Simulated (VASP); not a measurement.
# CdSe (Cadmoselite): the relaxed cell at several levels

Aim: relax CdSe (Cadmoselite) at several levels and hold each cell against experiment. The levels: LDA, PBE, r2SCAN, PBE + D3(BJ), r2SCAN + rVV10, SCAN, AM05 and optB86b-vdW. LASPH is on for some levels and off for others; the table marks which. The start is a cell from a database of measured crystal structures.

Program: VASP 6.6.1. Level of theory: LDA; plane waves and PAW (Cd, Se), in the first sound run; inputs show where later runs differ. Results are calculated unless marked as measured.

**What experiment says.**

For CdSe, wurtzite (bulk CdSe powder, reprocessed earlier synchrotron data), “PDFgetX3: A rapid and highly automatable program for processing powder diffraction data into total scattering pair distribution functions” (2012, arxiv:1211.7126) gives, by X-ray total scattering PDF refinement: lattice constant a (hexagonal a, PDFgetX3 refinement) 4.2996 Å [bulk sample; PDF refinement value without reported uncertainty; measurement temperature …]; lattice constant c (hexagonal c, PDFgetX3 refinement) 7.0113 Å [bulk sample; PDF refinement value without reported uncertainty; measurement temperature …].

The database entry behind the starting cell differs from later determinations by our own check (inner coordinate of an old entry), so it need not match the best structure at ambient conditions.

### Step 1. Set-up

Before any relaxation, the start is as follows. It takes space group P6_3mc (No. 186, hexagonal). Conventional cell: a = 4.300 Å, b = 4.300 Å, c = 7.020 Å, α = 90.00°, β = 90.00°, γ = 120.00°. Nearest to Cd lie 4 Se at 2.61 to 2.70 Å. Nearest to Se lie 4 Cd at 2.61 to 2.70 Å. Farther neighbours and most contacts between anions are not listed.

### Step 2. Relaxation with LDA

The start need not lie at this functional's minimum. ISIF = 3 frees volume, shape and positions, and EDIFFG sets the threshold on forces and stress at which the search stops. LDA, the lowest rung, knows the local density alone.

Contents of INCAR:

```
SYSTEM = CdSe
PREC = Accurate
ENCUT = 520
EDIFF = 1E-06
NELM = 100
ISMEAR = -1
SIGMA = 0.05
LREAL = .FALSE.
ALGO = Normal
GGA = CA
NBANDS = 24
LORBIT = 11
LWAVE = .FALSE.
LCHARG = .FALSE.
KPAR = 4
IBRION = 2
NSW = 60
ISIF = 3
EDIFFG = -0.01
```

Contents of POSCAR:

```
CdSe
1.0
    4.3000000000      0.0000000000      0.0000000000
   -2.1500000000      3.7239092363      0.0000000000
    0.0000000000      0.0000000000      7.0200000000
Cd Se
2 2
Direct
    0.3333333333      0.6666666667      0.0000000000
    0.6666666667      0.3333333333      0.5000000000
    0.3333333333      0.6666666667      0.3850000000
    0.6666666667      0.3333333333      0.8850000000
```

Contents of KPOINTS:

```
Automatic mesh
0
Gamma
6 6 3
0 0 0
```

The projector-augmented-wave data sets are Cd and Se (PBE family, release 64).

The run is started by

```bash
mpirun -np 4 vasp_std
```

The program printed:

```text
[banner, memory and clock lines left out]
running    4 mpi-ranks, on    1 nodes
 distrk:  each k-point on    1 cores,    4 groups
 distr:  one band on    1 cores,    1 groups

 POSCAR found type information on POSCAR CdSe
 POSCAR found :  2 types and       4 ions
|                                                                             |
|               ----> ADVICE to this user running VASP <----                  |
|                                                                             |
|     You enforced a specific xc type in the INCAR file but a different       |
|     [... a line on the potential file left out ...]
|     I HOPE YOU KNOW WHAT YOU ARE DOING!                                     |
|                                                                             |

 LDA part: xc-table for (Slater(with rela. corr.)+CA(PZ))
 , standard interpolation
 POSCAR, INCAR and KPOINTS ok, starting setup
 FFT: planning ... GRIDC
 FFT: planning ... GRID_SOFT
 FFT: planning ... GRID
 WAVECAR not read
 entering main loop
       N       E                     dE             d eps       ncg     rms          rms(c)
DAV:   1     0.235757224582E+03    0.23576E+03   -0.17251E+04   672   0.135E+03
DAV:   2    -0.238173038803E+01   -0.23814E+03   -0.23067E+03   752   0.324E+02
DAV:   3    -0.143443244550E+02   -0.11963E+02   -0.11917E+02   856   0.741E+01
DAV:   4    -0.144343398529E+02   -0.90015E-01   -0.90003E-01   712   0.621E+00
DAV:   5    -0.144350225877E+02   -0.68273E-03   -0.68265E-03   872   0.496E-01    0.801E+00
DAV:   6    -0.136023173101E+02    0.83271E+00   -0.19253E+00   864   0.154E+01    0.639E+00
DAV:   7    -0.135672580862E+02    0.35059E-01   -0.52246E-01   784   0.396E+00    0.311E+00
DAV:   8    -0.135606799671E+02    0.65781E-02   -0.56785E-02   728   0.261E+00    0.335E-01
DAV:   9    -0.135592417283E+02    0.14382E-02   -0.96151E-03   808   0.122E+00    0.952E-02
DAV:  10    -0.135591874972E+02    0.54231E-04   -0.61508E-04   728   0.244E-01    0.534E-02
DAV:  11    -0.135592160154E+02   -0.28518E-04   -0.14091E-04   840   0.972E-02    0.202E-02
DAV:  12    -0.135591971994E+02    0.18816E-04   -0.70426E-05   760   0.786E-02    0.743E-03
DAV:  13    -0.135591977848E+02   -0.58540E-06   -0.72066E-06   832   0.147E-02
   1 F= -.13559198E+02 E0= -.13559101E+02  d E =-.135592E+02
 curvature:   0.00 expect dE= 0.000E+00 dE for cont linesearch  0.000E+00
 trial: gam= 0.00000 g(F)=  0.139E-01 g(S)=  0.407E-01 ort = 0.000E+00 (trialstep = 0.100E+01)
 search vector abs. value=  0.546E-01
 bond charge predicted
       N       E                     dE             d eps       ncg     rms          rms(c)
DAV:   1    -0.139900517552E+02   -0.43085E+00   -0.13379E+01   688   0.313E+01    0.429E+00
DAV:   2    -0.136289309482E+02    0.36112E+00   -0.12209E+00   760   0.127E+01    0.144E+00
DAV:   3    -0.135921450966E+02    0.36786E-01   -0.10581E-01   776   0.240E+00    0.114E+00
DAV:   4    -0.135856447081E+02    0.65004E-02   -0.13260E-02   752   0.877E-01    0.179E-01
DAV:   5    -0.135852023705E+02    0.44234E-03   -0.27882E-03   792   0.629E-01    0.140E-01
DAV:   6    -0.135851980410E+02    0.43295E-05   -0.35549E-04   752   0.148E-01    0.314E-02
DAV:   7    -0.135851954893E+02    0.25517E-05   -0.19823E-05   792   0.462E-02    0.149E-02
DAV:   8    -0.135851960351E+02   -0.54578E-06   -0.24440E-06   680   0.104E-02
   2 F= -.13585196E+02 E0= -.13585136E+02  d E =-.259983E-01
[...]
3 F= -.13585426E+02 E0= -.13585363E+02  d E =-.262278E-01
[...]
4 F= -.13587307E+02 E0= -.13587237E+02  d E =-.188096E-02
[...]
5 F= -.13587356E+02 E0= -.13587285E+02  d E =-.193002E-02
[...]
6 F= -.13588554E+02 E0= -.13588482E+02  d E =-.119861E-02
[...]
7 F= -.13589971E+02 E0= -.13589889E+02  d E =-.261487E-02
[...]
8 F= -.13589993E+02 E0= -.13589917E+02  d E =-.224614E-04
 trial-energy change:   -0.000022  1 .order   -0.000025   -0.000866    0.000816
 step:   0.8241(harm=  0.8241)  dis= 0.00210  next Energy=   -13.590194 (dE=-0.223E-03)
 bond charge predicted
       N       E                     dE             d eps       ncg     rms          rms(c)
DAV:   1    -0.135928350275E+02   -0.28422E-02   -0.14332E-01   696   0.302E+00    0.373E-01
DAV:   2    -0.135904730753E+02    0.23620E-02   -0.83632E-03   792   0.102E+00    0.130E-01
DAV:   3    -0.135902430769E+02    0.23000E-03   -0.63634E-04   696   0.201E-01    0.110E-01
DAV:   4    -0.135901970564E+02    0.46021E-04   -0.74129E-05   784   0.549E-02    0.135E-02
DAV:   5    -0.135901938689E+02    0.31875E-05   -0.17374E-05   728   0.494E-02    0.757E-03
DAV:   6    -0.135901938961E+02   -0.27173E-07   -0.22187E-06   448   0.132E-02
   9 F= -.13590194E+02 E0= -.13590115E+02  d E =-.223382E-03
 curvature:  -0.71 expect dE=-0.147E-04 dE for cont linesearch -0.315E-07
 trial: gam= 0.02005 g(F)=  0.482E-05 g(S)=  0.159E-04 ort =-0.643E-05 (trialstep = 0.144E+01)
 search vector abs. value=  0.208E-04
 reached required accuracy - stopping structural energy minimisation
```

Elapsed: 30 s, on 4 MPI ranks of Intel Xeon 6975P-C (Granite Rapids), shared host; peak memory 0.8 GiB; 1.9 min of CPU time.

The logs omit lines about the potential files and the build; timing stands in the text.

From OUTCAR (step 2):

```text
ion  position               nearest neighbor table
   1  0.333  0.667  0.000-   4 2.61   4 2.61   4 2.61   3 2.70
   2  0.667  0.333  0.500-   3 2.61   3 2.61   3 2.61   4 2.70
   3  0.333  0.667  0.385-   2 2.61   2 2.61   2 2.61   1 2.70
   4  0.667  0.333  0.885-   1 2.61   1 2.61   1 2.61   2 2.70

  LATTYP: Found a hexagonal cell.
 ALAT       =     4.3000000000
 C/A-ratio  =     1.6325581395

 Subroutine GETGRP returns: Found 12 space group operations
 (whereof  6 operations were pure point group operations)

The static configuration has the point symmetry C_3v.
 The point group associated with its full space group is C_6v.

 Found     14 irreducible k-points:

   k-points           NKPTS =     14   k-points in BZ     NKDIM =     14   number of bands    NBANDS=     24

   dimension x,y,z NGX =    32 NGY =   32 NGZ =   54
   dimension x,y,z NGXF=    64 NGYF=   64 NGZF=  108

   ENCUT  =  520.0 eV  38.22 Ry    6.18 a.u.   8.00  8.00 13.05*2*pi/ulx,y,z

   NELECT =      36.0000    total number of electrons

 k-points in reciprocal lattice and weights: Automatic mesh
   0.00000000  0.00000000  0.00000000       0.009
   0.16666667 -0.00000000  0.00000000       0.056
   0.33333333 -0.00000000  0.00000000       0.056
   0.50000000 -0.00000000  0.00000000       0.028
   0.16666667  0.16666667  0.00000000       0.056
   0.33333333  0.16666667  0.00000000       0.111
   0.33333333  0.33333333  0.00000000       0.019
   0.00000000  0.00000000  0.33333333       0.019
   0.16666667 -0.00000000  0.33333333       0.111
[...]
0.33333333  0.16666667  0.33333333       0.222
   0.33333333  0.33333333  0.33333333       0.037

 average (electrostatic) potential at core
       1 -39.8106       2 -39.8106       3 -56.2542       4 -56.2542

 E-fermi :   1.1316

 k-point     1 :       0.0000    0.0000    0.0000
  band No.  band energies     occupation
    ...
     14       0.0556      2.00000
     15       0.0556      2.00000
     16       0.8105      1.99675
     17       0.8751      1.98823
     18       0.8751      1.98823
     19       1.3431      0.02868
     20       2.9087      0.00000
     21       6.5821      0.00000
     22       6.5821      0.00000
     23       6.8482      0.00000
    ...

 k-point     2 :       0.1667   -0.0000    0.0000
  band No.  band energies     occupation
    ...
     14      -1.0648      2.00000
     15      -0.6330      2.00000
     16      -0.2890      2.00000
     17       0.5876      1.99996
     18       0.6661      1.99982
     19       2.7457      0.00000
     20       3.9120      0.00000
     21       5.9324      0.00000
     22       6.9541      0.00000
     23       6.9631      0.00000
    ...

 k-point     3 :       0.3333   -0.0000    0.0000
  band No.  band energies     occupation
    ...
     14      -2.3732      2.00000
     15      -1.9469      2.00000
     16      -0.8631      2.00000
     17      -0.0605      2.00000
     18       0.2553      2.00000
     19       3.7386      0.00000
     20       4.1475      0.00000
     21       5.7580      0.00000
     22       6.5738      0.00000
     23       7.2410      0.00000
    ...

  Total        0.0231890      0.0231890     -0.0156141      0.0000000      0.0000000      0.0000000
  in kB        0.3391395      0.3391395     -0.2283576      0.0000000      0.0000000      0.0000000
  external PRESSURE =       0.1499738 kB  Pullay stress =       0.0000000 kB

  energy-cutoff  :      520.00
  volume of cell :      109.55
      direct lattice vectors                 reciprocal lattice vectors
     4.261307416  0.000000000  0.000000000     0.234669763  0.135486651  0.000000000
    -2.130653708  3.690400476 -0.000000000    -0.000000000  0.270973301  0.000000000
     0.000000000 -0.000000000  6.966217401    -0.000000000 -0.000000000  0.143549927

 POSITION                                       TOTAL-FORCE (eV/Angst)
 -----------------------------------------------------------------------------------
     -0.00000      2.46027      0.03360         0.000000     -0.000000      0.004996
      2.13065      1.23013      3.51671        -0.000000     -0.000000      0.004996
     -0.00000      2.46027      2.64839        -0.000000      0.000000     -0.004996
      2.13065      1.23013      6.13150         0.000000      0.000000     -0.004996
 -----------------------------------------------------------------------------------
    total drift:                               -0.000000     -0.000000      0.000273

  FREE ENERGIE OF THE ION-ELECTRON SYSTEM (eV)
  ---------------------------------------------------
  free  energy   TOTEN  =       -13.5901938961 eV

  energy  without entropy=      -13.5900370769  energy(sigma->0) =      -13.59011549

 reached required accuracy - stopping structural energy minimisation

 total charge
# of ion       s       p       d       tot
------------------------------------------
    1        0.459   0.337   9.552  10.348
    2        0.459   0.337   9.552  10.348
    3        1.449   2.382   0.025   3.856
    4        1.449   2.382   0.025   3.856
--------------------------------------------------
tot          3.816   5.438  19.153  28.408

[... 3 further parts left out ...]
```

CONTCAR:

```
CdSe
   1.00000000000000
     4.2613074160051054    0.0000000000000000    0.0000000000000000
    -2.1306537080025527    3.6904004756216318   -0.0000000000000000
     0.0000000000000000   -0.0000000000000000    6.9662174010038109
  Cd              Se
     2     2
Direct
     0.3333333332999970    0.6666666667000030    0.0048238286233692
     0.6666666667000030    0.3333333332999970    0.5048238286233693
     0.3333333332999970    0.6666666667000030    0.3801761713766288
     0.6666666667000030    0.3333333332999970    0.8801761713766287
```

The gap is read on the k-mesh alone, so it is an upper bound where the band edges lie off the mesh. The PAW data sets were made with PBE, though LDA sets exist; this is a small mismatch. The run keeps the 12 symmetry operations of its start, so it cannot find a distortion of lower symmetry.

Step by step:

```tsv
step	energy less that of the first step (eV)	largest force (eV/Å)	pressure (GPa)	volume (Å³)
1	0.0000	0.2680	-1.28	112.41
2	-0.0260	0.0850	0.42	108.79
3	-0.0262	0.1040	0.26	109.08
4	-0.0281	0.0368	-0.02	109.57
5	-0.0282	0.0262	-0.04	109.65
6	-0.0294	0.0249	-0.06	109.71
7	-0.0308	0.0205	-0.15	109.88
8	-0.0308	0.0106	0.17	109.24
9	-0.0310	0.0050	0.01	109.55
```

```tsv
conventional cell, symmetrised	before	after	change
a (Å)	4.300	4.261	-0.9 %
b (Å)	4.300	4.261	-0.9 %
c (Å)	7.020	6.966	-0.8 %
volume (Å³/atom)	28.10	27.39	-2.5 %
```

The atoms that moved most (Å, as changes of fractional coordinates times the final cell):

```tsv
atom	dx	dy	dz	length
Se3	0.000	0.000	-0.034	0.034
Cd1	0.000	0.000	0.034	0.034
Cd2	0.000	0.000	0.034	0.034
Se4	0.000	0.000	-0.034	0.034
```

Final coordinates:

```xyz
4
Lattice="4.2613 0.0000 0.0000 -2.1307 3.6904 0.0000 0.0000 0.0000 6.9662" Properties=species:S:1:pos:R:3 pbc="T T T"
Cd    0.0000    2.4603    0.0336
Cd    2.1307    1.2301    3.5167
Se    0.0000    2.4603    2.6484
Se    2.1307    1.2301    6.1315
```

A gap read on the k-mesh alone can miss the band edges.

This step gave:

```
electrons                       : 36
bands                           : 24
irreducible k-points            : 14
symmetry operations             : 12
free energy (TOTEN)             : -13.59 eV
energy at zero smearing         : -13.59 eV
Fermi energy                    : 1.132 eV
pressure                        : 0.01500 GPa
metallic                        : no
valence top at k                : 0, 0, 0
conduction bottom at k          : 0, 0, 0
least direct gap at k           : 0, 0, 0
SCF cycles over all ionic steps : 63
gap on the k-mesh               : 0.4680 eV
least direct gap on the k-mesh  : 0.4680 eV
```

It ends with a largest force of 0.005 eV/Å and a pressure of 0.01 GPa. The volume lies -2.5 % from that of the database's start, which holds the thermal and zero-point expansion of its experiment. The conventional cell has a = 4.261 and c = 6.966 Å.

[end of part 1 of 3]

[Lines on the potential files, build, host, timing and source positions are cut from VASP's logs without a mark.]

[Logs are printed without paths, hosts, clocks, repeated set-up lines and the standing remarks that a program may print on its own settings, such as how far it seeks lower states.]

[Hosts, paths, dates, database ids (printed as entryN), source tags and the programs' standing remarks are cut or masked in the printed files.]

[A measured line is paired with the nearest computed mode of its activity, which favours agreement.]

[In band tables of VASP the shares of atoms and orbitals are scaled to a sum of 1 inside the atoms' spheres.]
